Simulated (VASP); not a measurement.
# Ti3Sn (Pm-3m) in VASP: single point with PBEsol

Aim: the single point of Ti3Sn with PBEsol.

All numbers are computed with VASP 6.6.1; they aren't measurements. Logs are shortened: lines on timing, memory, paths and dates and some standing lists are left out, and cuts for length are marked.

### 1 The cell of the first run

Symmetry: Pm-3m, No. 221, cubic system. Conventional cell: a = 4.112 Å, b = 4.112 Å, c = 4.112 Å, α = 90.00°, β = 90.00°, γ = 90.00°. Ti (site symmetry 4/mmm) has 8 Ti at 2.91 Å and 4 Sn at 2.91 Å within 3.8 Å. Within 3.8 Å of Sn (site symmetry m-3m) lie 12 Ti at 2.91 Å.

### 2 Single point, PBEsol

Input file INCAR:

```
PREC = Accurate
ENCUT = 520
EDIFF = 1E-6
ISMEAR = 1
SIGMA = 0.05
LREAL = False
LASPH = True
NELM = 100
ALGO = Normal
ISIF = 2
LWAVE = False
LCHARG = False
GGA = PS
NBANDS = 33
```

Input file KPOINTS:

```
Automatic mesh
0
Gamma
  11 11 11
```

Input file POSCAR:

```
Ti3Sn
1.0
    4.1124427690      0.0000000000      0.0000000000
    0.0000000000      4.1124427690      0.0000000000
    0.0000000000      0.0000000000      4.1124427690
Ti Sn
3 1
Direct
    0.5000000000      0.5000000000      0.0000000000
    0.5000000000      0.0000000000      0.5000000000
    0.0000000000      0.5000000000      0.5000000000
    0.0000000000      0.0000000000      0.0000000000
```

Potentials or basis: VASP PAW PBE potentials, release 64 (Ti_sv, Sn_d).

On the command line:

```sh
cat potpaw_PBE.64/Ti_sv/POTCAR potpaw_PBE.64/Sn_d/POTCAR > POTCAR
mpirun -np 1 vasp_std > vasp.out
```

OUTCAR:

```text
PREC = Accurate
   ENCUT = 520
   EDIFF = 1E-6
   ISMEAR = 1
   LREAL = False
   LASPH = True
   NELM = 100
   ISIF = 2
   GGA = PS

 ion  position               nearest neighbor table
   1  0.500  0.500  0.000-   2 2.91   3 2.91   4 2.91   2 2.91   3 2.91   2 2.91   4 2.91   2 2.91
                             3 2.91   4 2.91   3 2.91   4 2.91
   2  0.500  0.000  0.500-   1 2.91   3 2.91   4 2.91   1 2.91   4 2.91   1 2.91   3 2.91   1 2.91
                             3 2.91   4 2.91   4 2.91   3 2.91
   3  0.000  0.500  0.500-   1 2.91   2 2.91   4 2.91   1 2.91   4 2.91   2 2.91   4 2.91   4 2.91
                             1 2.91   2 2.91   1 2.91   2 2.91
   4  0.000  0.000  0.000-   1 2.91   2 2.91   3 2.91   2 2.91   3 2.91   1 2.91   3 2.91   3 2.91
                             1 2.91   2 2.91   2 2.91   1 2.91

  LATTYP: Found a simple cubic cell.
 ALAT       =     4.1124427690

  Lattice vectors:

 A1 = (   4.1124427690,   0.0000000000,   0.0000000000)
 A2 = (   0.0000000000,   4.1124427690,   0.0000000000)
 A3 = (   0.0000000000,   0.0000000000,   4.1124427690)

Analysis of symmetry for initial positions (statically):
=====================================================================
 Subroutine PRICEL returns:
 Original cell was already a primitive cell.

 Routine SETGRP: Setting up the symmetry group for a
 simple cubic supercell.

 Subroutine GETGRP returns: Found 48 space group operations
 (whereof 48 operations were pure point group operations)
 out of a pool of 48 trial point group operations.

The static configuration has the point symmetry O_h .

Analysis of symmetry for dynamics (positions and initial velocities):
=====================================================================
 Subroutine PRICEL returns:
 Original cell was already a primitive cell.

 Routine SETGRP: Setting up the symmetry group for a
 simple cubic supercell.

 Subroutine GETGRP returns: Found 48 space group operations
 (whereof 48 operations were pure point group operations)
 out of a pool of 48 trial point group operations.

The dynamic configuration has the point symmetry O_h .

 Subroutine INISYM returns: Found 48 space group operations
 (whereof 48 operations are pure point group operations),
 and found     1 'primitive' translations

----------------------------------------------------------------------------------------

                                     Primitive cell

  volume of cell :      69.5504

  direct lattice vectors                    reciprocal lattice vectors
     4.112442769  0.000000000  0.000000000     0.243164478  0.000000000  0.000000000
     0.000000000  4.112442769  0.000000000     0.000000000  0.243164478  0.000000000
     0.000000000  0.000000000  4.112442769     0.000000000  0.000000000  0.243164478

  length of vectors
     4.112442769  4.112442769  4.112442769     0.243164478  0.243164478  0.243164478

  position of ions in fractional coordinates (direct lattice)
     0.500000000  0.500000000  0.000000000
     0.500000000  0.000000000  0.500000000
     0.000000000  0.500000000  0.500000000
     0.000000000  0.000000000  0.000000000

  ion indices of the primitive-cell ions
   primitive index   ion index
                 1           1
                 2           2
                 3           3
                 4           4

----------------------------------------------------------------------------------------

 KPOINTS: Automatic mesh

Automatic generation of k-mesh.
 Grid dimensions read from file:
 generate k-points for:   11   11   11

 Generating k-lattice:

  Cartesian coordinates                     Fractional coordinates (reciprocal lattice)
     0.022105862  0.000000000  0.000000000     0.090909091  0.000000000  0.000000000
     0.000000000  0.022105862  0.000000000     0.000000000  0.090909091  0.000000000
     0.000000000  0.000000000  0.022105862     0.000000000  0.000000000  0.090909091

  Length of vectors
     0.022105862  0.022105862  0.022105862

  Shift w.r.t. Gamma in fractional coordinates (k-lattice)
     0.000000000  0.000000000  0.000000000

 Subroutine IBZKPT returns following result:
 ===========================================

 Found     56 irreducible k-points:

 Following reciprocal coordinates:
            Coordinates               Weight
  0.000000  0.000000  0.000000      1.000000
  0.090909  0.000000  0.000000      6.000000
  0.181818  0.000000  0.000000      6.000000
  0.272727  0.000000  0.000000      6.000000
  0.363636  0.000000  0.000000      6.000000
  0.454545  0.000000  0.000000      6.000000
[... 16 lines left out ...]
  0.181818  0.090909  0.090909     24.000000
  0.272727  0.090909  0.090909     24.000000
 [... further k-points ...]
   k-points           NKPTS =     56   k-points in BZ     NKDIM =     56   number of bands    NBANDS=     33
   number of dos      NEDOS =    301   number of ions     NIONS =      4
   total plane-waves  NPLWV =  32768
   dimension x,y,z NGX =    32 NGY =   32 NGZ =   32
   dimension x,y,z NGXF=    64 NGYF=   64 NGZF=   64
   ions per type =               3   1
   NGX,Y,Z   is equivalent  to a cutoff of  12.94, 12.94, 12.94 a.u.
   NGXF,Y,Z  is equivalent  to a cutoff of  25.87, 25.87, 25.87 a.u.
 SYSTEM =  unknown system
   PREC   = accura    normal or accurate (medium, high low for compatibility)
   ISTART =      0    job   : 0-new  1-cont  2-samecut
   ICHARG =      2    charge: 1-file 2-atom 10-const
   ISPIN  =      1    spin polarized calculation?
   LNONCOLLINEAR =      F non collinear calculations
   LSORBIT =      F    spin-orbit coupling
   LASPH  =      T    aspherical Exc in radial PAW
   ENCUT  =  520.0 eV  38.22 Ry    6.18 a.u.   7.65  7.65  7.65*2*pi/ulx,y,z
   NELM   =    100;   NELMIN=  2; NELMDL= -5     # of ELM steps
   EDIFF  = 0.1E-05   stopping-criterion for ELM
   LREAL  =      F    real-space projection
   EDIFFG = 0.1E-04   stopping-criterion for IOM
   NSW    =      0    number of steps for IOM
   IBRION =     -1    ionic relax: 0-MD 1-quasi-New 2-CG
   NFREE  =      0    steps in history (QN), initial steepest desc. (CG)
   ISIF   =      2    stress and relaxation
   ISYM   =      2    0-nonsym 1-usesym 2-fastsym
   POTIM  = 0.5000    time-step for ionic-motion
   TEBEG  =    0.0;   TEEND  =   0.0 temperature during run
   PSTRESS=    0.0 pullay stress
   NELECT =      50.0000    total number of electrons
   NUPDOWN=      -1.0000    fix difference up-down
   EMIN   =  10.00;   EMAX   =-10.00  energy-range for DOS
   EFERMI =   0.00;   METHOD = LEGACY
   ISMEAR =     1;   SIGMA  =   0.05  broadening in eV -4-tet -1-fermi 0-gaus
   EFERMI_NEDOS =   21; number of points for ismear=-14 and -15
   IALGO  =     38    algorithm
   IMIX   =      4    mixing-type and parameters
     AMIX     =   0.40;   BMIX     =  1.00
     AMIX_MAG =   1.60;   BMIX_MAG =  1.00
  volume/ion in A,a.u.               =      17.39       117.34
  Fermi-wavevector in a.u.,A,eV,Ry     =   1.466555  2.771387 29.263179  2.150783
  Thomas-Fermi vector in A             =   2.582278
   LORBIT       =      0    0 simple, 1 ext, 2 COOP (PROOUT), +10 PAW based schemes
   GGA     = PS    functional components
   LHFCALC =     F    Hartree Fock is set to
   AEXX    =    0.0000 exact exchange contribution
   IVDW    =     0    specifies the selected vdW correction
   LEPSILON=     F    determine dielectric tensor
   LRPA    =     F    only Hartree local field effects (RPA)
 non-spin polarized calculation
 Methfessel and Paxton  Order N= 1 SIGMA  =   0.05
  energy-cutoff  :      520.00
  volume of cell :       69.55
 maximum number of plane-waves:      1888
 NGX is ok and might be reduce to    32
   NGX = 15   NGY = 15   NGZ = 15

 number of electron      50.0000010 magnetization

 Free energy of the ion-electron system (eV)
  ---------------------------------------------------
  ext. energy  EPLUGINS =         0.00000000
  ---------------------------------------------------
  free energy    TOTEN  =       -30.52090230 eV

  energy without entropy =      -30.52225793  energy(sigma->0) =      -30.52135418

 E-fermi :   9.6596     XC(G=0): -11.9179

 val. band max:        9.6549156135   @ k =   0.3636   0.2727   0.0909
 cond. band min:       9.6778725806   @ k =   0.1818   0.1818   0.0000
 fundamental gap:      0.0229569671
 Fermi energy:         9.6596405211

 k-point     1 :       0.0000    0.0000    0.0000
  band No.  band energies     occupation
      1     -46.8885      2.00000
      2     -46.7638      2.00000
      3     -46.7638      2.00000
      4     -23.4302      2.00000
      5     -23.4302      2.00000
      6     -23.4302      2.00000
[... 25 lines left out ...]
     32      12.4916      0.00000
     33      12.9340      0.00000

 k-point     2 :       0.0909    0.0000    0.0000
  band No.  band energies     occupation
      1     -46.8862      2.00000
      2     -46.7660      2.00000
      3     -46.7638      2.00000
      4     -23.4253      2.00000
      5     -23.4253      2.00000
      6     -23.4239      2.00000
[... 25 lines left out ...]
     32      12.4883      0.00000
     33      12.8628      0.00000

 k-point     3 :       0.1818    0.0000    0.0000
  band No.  band energies     occupation
      1     -46.8797      2.00000
      2     -46.7725      2.00000
      3     -46.7637      2.00000
      4     -23.4113      2.00000
      5     -23.4113      2.00000
      6     -23.4059      2.00000
[... 25 lines left out ...]
     32      12.4512      0.00000
     33      12.6691      0.00000

 k-point     4 :       0.2727    0.0000    0.0000
  band No.  band energies     occupation
      1     -46.8698      2.00000
      2     -46.7823      2.00000
      3     -46.7636      2.00000
      4     -23.3904      2.00000
      5     -23.3904      2.00000
      6     -23.3793      2.00000
[... 673 lines left out ...]
     32      12.3819      0.00000
     33      12.6816      0.00000

 k-point    23 :       0.1818    0.0909    0.0909
  band No.  band energies     occupation
      1     -46.8756      2.00000
      2     -46.7732      2.00000
      3     -46.7669      2.00000
      4     -23.4308      2.00000
      5     -23.3935      2.00000
      6     -23.3811      2.00000
[... 25 lines left out ...]
     32      12.3593      0.00000
     33      12.4471      0.00000

 k-point    24 :       0.2727    0.0909    0.0909
  band No.  band energies     occupation
      1     -46.8659      2.00000
      2     -46.7828      2.00000
      3     -46.7668      2.00000
      4     -23.4171      2.00000
      5     -23.3752      2.00000
      6     -23.3565      2.00000
[... 25 lines left out ...]
     32      12.1348      0.00000
     33      12.3649      0.00000

 [... further k-points ...]
[... 5 lines left out ...]
  --------------------------------------------------------------------------------------
  -------------------------------------------------------------------------------------
  Total       -0.0317317     -0.0317317     -0.0317317      0.0000000      0.0000000     -0.0000000
  in kB       -0.7309783     -0.7309783     -0.7309783      0.0000000      0.0000000     -0.0000000
  external PRESSURE =      -0.7309783 kB  Pullay stress =       0.0000000 kB

 VOLUME and BASIS-vectors are now :
 -----------------------------------------------------------------------------
  energy-cutoff  :      520.00
  volume of cell :       69.55
      direct lattice vectors                 reciprocal lattice vectors
     4.112442769  0.000000000  0.000000000     0.243164478  0.000000000  0.000000000
     0.000000000  4.112442769  0.000000000     0.000000000  0.243164478  0.000000000
     0.000000000  0.000000000  4.112442769     0.000000000  0.000000000  0.243164478

 POSITION                                       TOTAL-FORCE (eV/Angst)
 -----------------------------------------------------------------------------------
      2.05622      2.05622      0.00000         0.000000      0.000000      0.000000
      2.05622      0.00000      2.05622         0.000000      0.000000      0.000000
      0.00000      2.05622      2.05622         0.000000      0.000000      0.000000
      0.00000      0.00000      0.00000         0.000000      0.000000      0.000000
 -----------------------------------------------------------------------------------
    total drift:                                0.000000     -0.000000     -0.000000

  FREE ENERGIE OF THE ION-ELECTRON SYSTEM (eV)
  ---------------------------------------------------
  free  energy   TOTEN  =       -30.5209023003 eV

  energy  without entropy=      -30.5222579275  energy(sigma->0) =      -30.52135418
```

It took 2.2 min on 1 thread of Intel Xeon 8259CL, shared host; peak memory 0.25 GiB.

Results:

| Item | Value |
| --- | --- |
| Free energy | -30.5209 eV |
| Pressure | -0.1 GPa |
| Band gap on the k mesh | zero (bands 25 and 26 overlap by 0.84 eV) |

Levels at points of the mesh, in eV from the Fermi level:
```csv
k point,band 23,band 24,band 25,band 26,band 27,band 28
"(0.00, 0.00, 0.00)",-1.19,-1.19,-0.39,-0.39,-0.39,1.54
```

Caveat: the PAW data sets were made with another functional, which shifts forces and pressure a little; spin-orbit coupling is left out, which moves the levels of the heavy elements.
